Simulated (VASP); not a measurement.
# ScZn (Pm-3m) in VASP: further runs

The runs below take ScZn through relaxation of cell and atoms, with BLYP+D3(BJ), PBEsol, PBEsol+D3(BJ).

Program: VASP 6.6.1. These are calculated values, not measurements. Logs are shortened: lines on timing, memory, paths and dates and some standing lists are left out, and cuts for length are marked.

**1. The cell of the first run**

It takes space group Pm-3m (No. 221, cubic). The conventional cell has a = 3.350 Å, b = 3.350 Å, c = 3.350 Å, α = 90.00°, β = 90.00°, γ = 90.00°. Within 3.8 Å of Sc (site symmetry m-3m) lie 8 Zn at 2.90 Å and 6 Sc at 3.35 Å. Within 3.8 Å of Zn (site symmetry m-3m) lie 8 Sc at 2.90 Å and 6 Zn at 3.35 Å.

**2. Relaxation of cell and atoms, BLYP+D3(BJ)**

File INCAR:

```
PREC = Accurate
ENCUT = 500
EDIFF = 1E-7
ISMEAR = 1
SIGMA = 0.05
LREAL = False
LASPH = True
NELM = 120
ALGO = Normal
ISIF = 3
LWAVE = False
LCHARG = False
GGA = B5
ALDAX = 1.0
AGGAX = 1.0
AGGAC = 1.0
ALDAC = 0.0
IVDW = 12
VDW_S6 = 1.0
VDW_S8 = 2.6996
VDW_A1 = 0.4298
VDW_A2 = 4.2359
IBRION = 2
NSW = 80
EDIFFG = -0.01
GGA_COMPAT = False
NELMIN = 4
```

File KPOINTS:

```
Automatic mesh
0
Gamma
  8 8 8
```

File POSCAR:

```
ScZn
1.0
    3.3500000000      0.0000000000      0.0000000000
    0.0000000000      3.3500000000      0.0000000000
    0.0000000000      0.0000000000      3.3500000000
Sc Zn
1 1
Direct
    0.0000000000      0.0000000000      0.0000000000
    0.5000000000      0.5000000000      0.5000000000
```

Potentials or basis: VASP PAW PBE potentials, release 64 (Sc_sv, Zn).

Launch:

```
$ cat potpaw_PBE.64/Sc_sv/POTCAR potpaw_PBE.64/Zn/POTCAR > POTCAR
$ mpirun -np 1 vasp_std > vasp.out
```

OUTCAR:

```text
PREC = Accurate
   ENCUT = 500
   EDIFF = 1E-7
   ISMEAR = 1
   LREAL = False
   LASPH = True
   NELM = 120
   ISIF = 3
   GGA = B5
   IVDW = 12
   IBRION = 2
   NSW = 80
   EDIFFG = -0.01
   NELMIN = 4
 IVDW          = 12

 ion  position               nearest neighbor table
   1  0.000  0.000  0.000-   2 2.90   2 2.90   2 2.90   2 2.90   2 2.90   2 2.90   2 2.90   2 2.90

   2  0.500  0.500  0.500-   1 2.90   1 2.90   1 2.90   1 2.90   1 2.90   1 2.90   1 2.90   1 2.90

  LATTYP: Found a simple cubic cell.
 ALAT       =     3.3500000000

  Lattice vectors:

 A1 = (   3.3500000000,   0.0000000000,   0.0000000000)
 A2 = (   0.0000000000,   3.3500000000,   0.0000000000)
 A3 = (   0.0000000000,   0.0000000000,   3.3500000000)

Analysis of symmetry for initial positions (statically):
=====================================================================
 Subroutine PRICEL returns:
 Original cell was already a primitive cell.

 Routine SETGRP: Setting up the symmetry group for a
 simple cubic supercell.

 Subroutine GETGRP returns: Found 48 space group operations
 (whereof 48 operations were pure point group operations)
 out of a pool of 48 trial point group operations.

The static configuration has the point symmetry O_h .

Analysis of symmetry for dynamics (positions and initial velocities):
=====================================================================
 Subroutine PRICEL returns:
 Original cell was already a primitive cell.

 Routine SETGRP: Setting up the symmetry group for a
 simple cubic supercell.

 Subroutine GETGRP returns: Found 48 space group operations
 (whereof 48 operations were pure point group operations)
 out of a pool of 48 trial point group operations.

The dynamic configuration has the point symmetry O_h .

 Subroutine INISYM returns: Found 48 space group operations
 (whereof 48 operations are pure point group operations),
 and found     1 'primitive' translations

----------------------------------------------------------------------------------------

                                     Primitive cell

  volume of cell :      37.5954

  direct lattice vectors                    reciprocal lattice vectors
     3.350000000  0.000000000  0.000000000     0.298507463  0.000000000  0.000000000
     0.000000000  3.350000000  0.000000000     0.000000000  0.298507463  0.000000000
     0.000000000  0.000000000  3.350000000     0.000000000  0.000000000  0.298507463

  length of vectors
     3.350000000  3.350000000  3.350000000     0.298507463  0.298507463  0.298507463

  position of ions in fractional coordinates (direct lattice)
     0.000000000  0.000000000  0.000000000
     0.500000000  0.500000000  0.500000000

  ion indices of the primitive-cell ions
   primitive index   ion index
                 1           1
                 2           2

[... 69 lines left out ...]
   ENCUT  =  500.0 eV  36.75 Ry    6.06 a.u.   6.11  6.11  6.11*2*pi/ulx,y,z
   NELM   =    120;   NELMIN=  4; NELMDL= -5     # of ELM steps
   EDIFF  = 0.1E-06   stopping-criterion for ELM
   LREAL  =      F    real-space projection
   EDIFFG = -.1E-01   stopping-criterion for IOM
   NSW    =     80    number of steps for IOM
   IBRION =      2    ionic relax: 0-MD 1-quasi-New 2-CG
   NFREE  =      1    steps in history (QN), initial steepest desc. (CG)
   ISIF   =      3    stress and relaxation
   ISYM   =      2    0-nonsym 1-usesym 2-fastsym
   POTIM  = 0.5000    time-step for ionic-motion
   TEBEG  =    0.0;   TEEND  =   0.0 temperature during run
   PSTRESS=    0.0 pullay stress
   NELECT =      23.0000    total number of electrons
   NUPDOWN=      -1.0000    fix difference up-down
   EMIN   =  10.00;   EMAX   =-10.00  energy-range for DOS
   EFERMI =   0.00;   METHOD = LEGACY
   ISMEAR =     1;   SIGMA  =   0.05  broadening in eV -4-tet -1-fermi 0-gaus
   EFERMI_NEDOS =   21; number of points for ismear=-14 and -15
   IALGO  =     38    algorithm
   IMIX   =      4    mixing-type and parameters
     AMIX     =   0.40;   BMIX     =  1.00
     AMIX_MAG =   1.60;   BMIX_MAG =  1.00
  volume/ion in A,a.u.               =      18.80       126.85
  Fermi-wavevector in a.u.,A,eV,Ry     =   1.389758  2.626263 26.278678  1.931428
  Thomas-Fermi vector in A             =   2.513758
   LORBIT       =      0    0 simple, 1 ext, 2 COOP (PROOUT), +10 PAW based schemes
   GGA     = B5    functional components
   LHFCALC =     F    Hartree Fock is set to
   AEXX    =    0.0000 exact exchange contribution
   IVDW    =    12    specifies the selected vdW correction
   LEPSILON=     F    determine dielectric tensor
   LRPA    =     F    only Hartree local field effects (RPA)
 conjugate gradient relaxation of ions
 non-spin polarized calculation
 Methfessel and Paxton  Order N= 1 SIGMA  =   0.05
  energy-cutoff  :      500.00
  volume of cell :       37.60
 maximum number of plane-waves:       972
   NGX = 13   NGY = 13   NGZ = 13

--------------------------------------- Ionic step        1  -------------------------------------------

 number of electron      22.9999980 magnetization

 Free energy of the ion-electron system (eV)
  ---------------------------------------------------
  ext. energy  EPLUGINS =         0.00000000
  ---------------------------------------------------
  free energy    TOTEN  =        -6.48926763 eV

  energy without entropy =       -6.48784796  energy(sigma->0) =       -6.48879441

 E-fermi :   4.1622     XC(G=0): -10.2668

 val. band max:        4.1393092081   @ k =   0.1250   0.1250   0.0000
 cond. band min:       4.1642819205   @ k =   0.3750   0.2500   0.1250
 fundamental gap:      0.0249727124
 Fermi energy:         4.1621608642

 k-point     1 :       0.0000    0.0000    0.0000
  band No.  band energies     occupation
      1     -45.4881      2.00000
      2     -24.1778      2.00000
      3     -24.1778      2.00000
      4     -24.1778      2.00000
      5      -3.4299      2.00000
      6      -3.1902      2.00000
      7      -3.1902      2.00000
      8      -2.9049      2.00000
      9      -2.9049      2.00000
     10      -2.9049      2.00000
     11       4.1991      0.05515
     12       4.1991      0.05515
     13       6.8460      0.00000
     14       6.8460      0.00000
[... 494 lines left out ...]
--------------------------------------- Ionic step        3  -------------------------------------------

 number of electron      22.9999987 magnetization

 Free energy of the ion-electron system (eV)
  ---------------------------------------------------
  ext. energy  EPLUGINS =         0.00000000
  ---------------------------------------------------
  free energy    TOTEN  =        -6.38738768 eV

  energy without entropy =       -6.38591603  energy(sigma->0) =       -6.38689713

 E-fermi :   4.6301     XC(G=0): -10.6089

 val. band max:        4.6067546289   @ k =   0.1250   0.1250   0.0000
 cond. band min:       4.6328196320   @ k =   0.3750   0.2500   0.1250
 fundamental gap:      0.0260650031
 Fermi energy:         4.6301329102

 k-point     1 :       0.0000    0.0000    0.0000
  band No.  band energies     occupation
      1     -44.8270      2.00000
      2     -23.5087      2.00000
      3     -23.5087      2.00000
      4     -23.5087      2.00000
      5      -3.2583      2.00000
      6      -2.8814      2.00000
      7      -2.8814      2.00000
      8      -2.5368      2.00000
      9      -2.5368      2.00000
     10      -2.5368      2.00000
     11       4.6606      0.15214
     12       4.6606      0.15214
     13       7.5766      0.00000
     14       7.5766      0.00000
[... 448 lines left out ...]
  FREE ENERGIE OF THE ION-ELECTRON SYSTEM (eV)
  ---------------------------------------------------
  free  energy   TOTEN  =        -8.4560359933 eV

  energy  without entropy=       -8.4545643407  energy(sigma->0) =       -8.45554544

 reached required accuracy - stopping structural energy minimisation
```

CONTCAR:

```text
ScZn
   1.00000000000000
     3.2686296717037053    0.0000000000000000   -0.0000000000000000
     0.0000000000000000    3.2686296717037053   -0.0000000000000000
     0.0000000000000000    0.0000000000000000    3.2686296717037053
  Sc              Zn
     1     1
Direct
     0.0000000000000000    0.0000000000000000    0.0000000000000000
     0.5000000000000000    0.5000000000000000    0.5000000000000000

  0.00000000E+00  0.00000000E+00  0.00000000E+00
  0.00000000E+00  0.00000000E+00  0.00000000E+00
```

Run time: 1.7 min. Hardware: 1 thread of AMD EPYC 7R13, shared host; peak memory 0.17 GiB.

What came out:

```
Free energy                           : -8.4560 eV
Relaxed volume                        : 17.46 Å³/atom
Relaxed cell                          : a = 3.269 Å, b = 3.269 Å, c = 3.269 Å, α = 90.00°, β = 90.00°, γ = 90.00°
Space group after relaxing (to 0.1 Å) : Pm-3m (No. 221)
Energy gained by relaxing             : 24.2 meV/atom
Ionic steps                           : 3
Pressure after relaxing               : 0.0 GPa
Band gap on the k mesh                : zero (an odd number of electrons rules out a gap without spin polarisation)
Dispersion energy per atom            : -1.034 eV
```

Step by step:
```
step  energy change (eV)  largest force (eV/Å)  pressure (GPa)  volume (Å³)
   1              0.0000                0.0000           -5.45        37.60
   2             -0.0443                0.0000            1.81        34.22
   3             -0.0483                0.0000            0.01        34.92
```

Final structure:
```
CELL_PARAMETERS angstrom
3.26863 0.00000 0.00000
0.00000 3.26863 0.00000
0.00000 0.00000 3.26863
ATOMIC_POSITIONS crystal
Sc 0.00000 0.00000 0.00000
Zn 0.50000 0.50000 0.50000
```

Caveat: the dispersion term is far too large for a dense solid, which distorts pressure and volume; the PAW data sets were made with another functional, which shifts forces and pressure a little.

**3. Relaxation of cell and atoms, PBEsol**

File INCAR:

```
PREC = Accurate
ENCUT = 500
EDIFF = 1E-7
ISMEAR = 1
SIGMA = 0.05
LREAL = F
LASPH = T
NELM = 120
ALGO = Normal
ISIF = 3
LWAVE = F
LCHARG = F
GGA = PS
IBRION = 2
NSW = 80
EDIFFG = -0.01
GGA_COMPAT = F
NELMIN = 4
```

KPOINTS is that of step 2.

POSCAR is that of step 2.

Potentials or basis: VASP PAW PBE potentials, release 64 (Sc_sv, Zn).

Launch:

```
$ cat potpaw_PBE.64/Sc_sv/POTCAR potpaw_PBE.64/Zn/POTCAR > POTCAR
$ mpirun -np 1 vasp_std > vasp.out
```

Wall time 50 s (1 thread of AMD EPYC 7R13, shared host); peak memory 0.16 GiB.

It converged, with:

| Quantity | Value |
| --- | --- |
| Free energy | -8.9575 eV |
| Relaxed volume | 18.03 Å³/atom |
| Relaxed cell | a = 3.304 Å, b = 3.304 Å, c = 3.304 Å, α = 90.00°, β = 90.00°, γ = 90.00° |
| Space group after relaxing (to 0.1 Å) | Pm-3m (No. 221) |
| Energy gained by relaxing | 7.9 meV/atom |
| Ionic steps | 3 |
| Pressure after relaxing | 0.0 GPa |
| Band gap on the k mesh | zero (an odd number of electrons rules out a gap without spin polarisation) |

Step by step:
```tsv
step	energy change (eV)	largest force (eV/Å)	pressure (GPa)	volume (Å³)
1	0.0000	0.0000	-3.17	37.60
2	-0.0143	0.0000	1.08	35.61
3	-0.0158	0.0000	0.01	36.06
```

Final structure:
```
Sc Zn
1.0
     3.30372    0.00000    0.00000
     0.00000    3.30372    0.00000
     0.00000    0.00000    3.30372
Sc Zn
1 1
Direct
  0.00000 0.00000 0.00000
  0.50000 0.50000 0.50000
```

Levels at points of the mesh, in eV from the Fermi level:
```tsv
k point	band 8	band 9	band 10	band 11	band 12	band 13	band 14	band 15
(0.00, 0.00, 0.00)	-6.93	-6.93	-6.93	0.04	0.04	3.02	3.02	3.02
(0.50, 0.00, 0.00)	-7.00	-6.90	-4.48	-3.74	0.33	1.22	1.22	3.05
(0.50, 0.50, 0.00)	-7.06	-6.74	-3.65	-0.62	-0.62	0.23	2.18	2.18
(0.50, 0.50, 0.50)	-6.74	-6.74	-1.81	-1.81	-1.81	0.89	3.85	3.85
```

Caveat: the PAW data sets were made with another functional, which shifts forces and pressure a little.

**4. Relaxation of cell and atoms, PBEsol+D3(BJ)**

File INCAR:

```
  ALGO = Normal
  EDIFF = 1E-7
  EDIFFG = -0.01
  ENCUT = 500
  GGA = PS
  GGA_COMPAT = F
  IBRION = 2
  ISIF = 3
  ISMEAR = 1
  IVDW = 12
  LASPH = T
  LCHARG = F
  LREAL = F
  LWAVE = F
  NELM = 120
  NELMIN = 4
  NSW = 80
  PREC = Accurate
  SIGMA = 0.05
```

File KPOINTS:

```
k-points
0
Gamma
  8 8 8
```

POSCAR is that of step 3.

Launch:

```
$ cat potpaw_PBE.64/Sc_sv/POTCAR potpaw_PBE.64/Zn/POTCAR > POTCAR
$ mpirun -np 1 vasp_std > vasp.out
```

It took 50 s on 1 thread of AMD EPYC 7R13, shared host; peak memory 0.16 GiB.

The run converged. Its results:

* Free energy: -9.8100 eV
* Relaxed volume: 17.23 Å³/atom
* Relaxed cell: a = 3.254 Å, b = 3.254 Å, c = 3.254 Å, α = 90.00°, β = 90.00°, γ = 90.00°
* Space group after relaxing (to 0.1 Å): Pm-3m (No. 221)
* Energy gained by relaxing: 35.2 meV/atom
* Ionic steps: 3
* Pressure after relaxing: 0.0 GPa
* Band gap on the k mesh: zero (an odd number of electrons rules out a gap without spin polarisation)
* Dispersion energy per atom: -0.436 eV

Step by step:
```csv
step,energy change (eV),largest force (eV/Å),pressure (GPa),volume (Å³)
1,0.0000,0.0000,-6.68,37.60
2,-0.0619,0.0000,2.86,33.49
3,-0.0704,0.0000,0.03,34.47
```

Final structure:
```cif
data_structure
_symmetry_space_group_name_H-M 'P 1'
_symmetry_Int_Tables_number 1
_cell_length_a 3.2544
_cell_length_b 3.2544
_cell_length_c 3.2544
_cell_angle_alpha 90.000
_cell_angle_beta 90.000
_cell_angle_gamma 90.000
_cell_volume 34.47
loop_
_atom_site_label
_atom_site_type_symbol
_atom_site_fract_x
_atom_site_fract_y
_atom_site_fract_z
_atom_site_occupancy
Sc1 Sc 0.00000 0.00000 0.00000 1
Zn1 Zn 0.50000 0.50000 0.50000 1
```

Levels at points of the mesh, in eV from the Fermi level:
| k point | band 9 | band 10 | band 11 | band 12 | band 13 | band 14 | band 15 |
| --- | --- | --- | --- | --- | --- | --- | --- |
| (0.00, 0.00, 0.00) | -7.00 | -7.00 | 0.04 | 0.04 | 3.19 | 3.19 | 3.19 |
| (0.50, 0.00, 0.00) | -6.96 | -4.50 | -3.84 | 0.32 | 1.26 | 1.26 | 3.22 |
| (0.50, 0.50, 0.00) | -6.79 | -3.73 | -0.61 | -0.61 | 0.28 | 2.29 | 2.29 |
| (0.50, 0.50, 0.50) | -6.78 | -1.92 | -1.92 | -1.92 | 1.08 | 4.07 | 4.07 |

Caveat: the PAW data sets were made with another functional, which shifts forces and pressure a little.

**5. Overview**

```tsv
level	gap on the mesh (eV)	pressure (GPa)	relaxed volume (Å³/atom)
BLYP+D3(BJ)	none	0.0	17.46
PBEsol	none	0.0	18.03
PBEsol+D3(BJ)	none	0.0	17.23
```

Alike in all rows: task relaxation of cell and atoms; potentials or basis VASP PAW PBE potentials, release 64 (Sc_sv, Zn); no spin polarisation; cell relaxed; k mesh 8 × 8 × 8; cutoff (eV) 500; smearing methfessel-paxton 0.05 eV.

Caveats: the PAW data sets were made with another functional, which shifts forces and pressure a little; the dispersion term is far too large for a dense solid, which distorts pressure and volume (at least some runs).

Absolute energies hang on the potentials; compare differences alone.

The gap in the log of VASP goes by the Fermi energy; the results here count the filled bands.